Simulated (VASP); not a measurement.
# ZrSe3: energy above the lowest point against volume scale, fitted and tested on a withheld row

System: ZrSe3, 2 Zr and 6 Se in the cell, space group P2_1/m. From the study “ZrSe3 with PBEsol: from relaxation to properties”.

Method: PBEsol; plane waves and PAW (Zr_sv, Se) (VASP 6.6.1). Settings shared by all rows: PAW datasets (Zr_sv, Se), PAW release PBE 64, 4×5×2 k-mesh, ENCUT 400 eV, ISMEAR 0, SIGMA 0.05 eV. Semilocal functionals usually underestimate gaps. Spin-orbit coupling is left out; it would split some degenerate bands. The bonds form layers, and without a dispersion term the spacing between them, and what depends on it, is unreliable. No search among competing phases was made, and a listed structure need not be the one stable at ambient conditions. All values are for a static lattice at zero temperature.

Results; the value marked ? is withheld:

```
volume scale  energy above the lowest point (meV/atom)
        0.94                                     26.49
        0.96                                         ?
        0.98                                      2.92
           1                                      0.00
        1.02                                      2.21
        1.04                                      9.03
        1.06                                     20.00
```

**Question.** Choose a law, fit it, and give the withheld energy above the lowest point (volume scale = 0.96).

**Law.** Energy against volume follows the Birch–Murnaghan form, which is a polynomial in the Eulerian strain: third order, a cubic in t = (V/1)^(−2/3) − 1. In symbols, E = c0 + c1 t + c2 t² + c3 t³, with energy above the lowest point in meV/atom.

**Fit.** Least squares on 6 rows gives c0 = 0.0015758, c1 = 19.8309, c2 = 14376.5 and c3 = 2097.92.

```
volume scale          t  computed     fit  computed − fit
        0.94   0.042113     26.49  26.490           0.000
        0.98    0.01356      2.92   2.919           0.001
           1          0      0.00   0.002          -0.002
        1.02  -0.013115      2.21   2.210           0.000
        1.04  -0.025808      9.03   9.029           0.001
        1.06  -0.038101     20.00  20.000           0.000
```

The slope vanishes at t = -6.90e-4, so the minimum lies at V = 1 × (1 + t)^(−3/2) = 1.001.

Shape and fractional positions are held, so this modulus can lie above that of a cell free to relax.

**Prediction.** At volume scale = 0.96, t = 0.027588, so the law predicts 11.535 meV/atom. The computed value is 11.54 meV/atom, within one unit of its last digit of the prediction. The row lies between fitted rows, so this is an interpolation. The miss is of the size of the rounding of the printed values.

Wall times in the study that this comes from, which may hold more runs than are used here (VASP, SCF, PBEsol, ZrSe3, 8 atoms, k-mesh 4×5×2, cutoff 400 eV): 7 runs, 25 to 29 s each, on 4 MPI ranks of AMD EPYC 7R32 (Zen 2), shared host.

[Lines on the potential files, build, host, timing and source positions are cut from VASP's logs without a mark.]

[Logs are printed without paths, hosts, clocks, repeated set-up lines and the standing remarks that a program may print on its own settings, such as how far it seeks lower states.]

[Hosts, paths, dates, database ids (printed as entryN), source tags and the programs' standing remarks are cut or masked in the printed files.]

[A measured line is paired with the nearest computed mode of its activity, which favours agreement.]

[In band tables of VASP the shares of atoms and orbitals are scaled to a sum of 1 inside the atoms' spheres.]
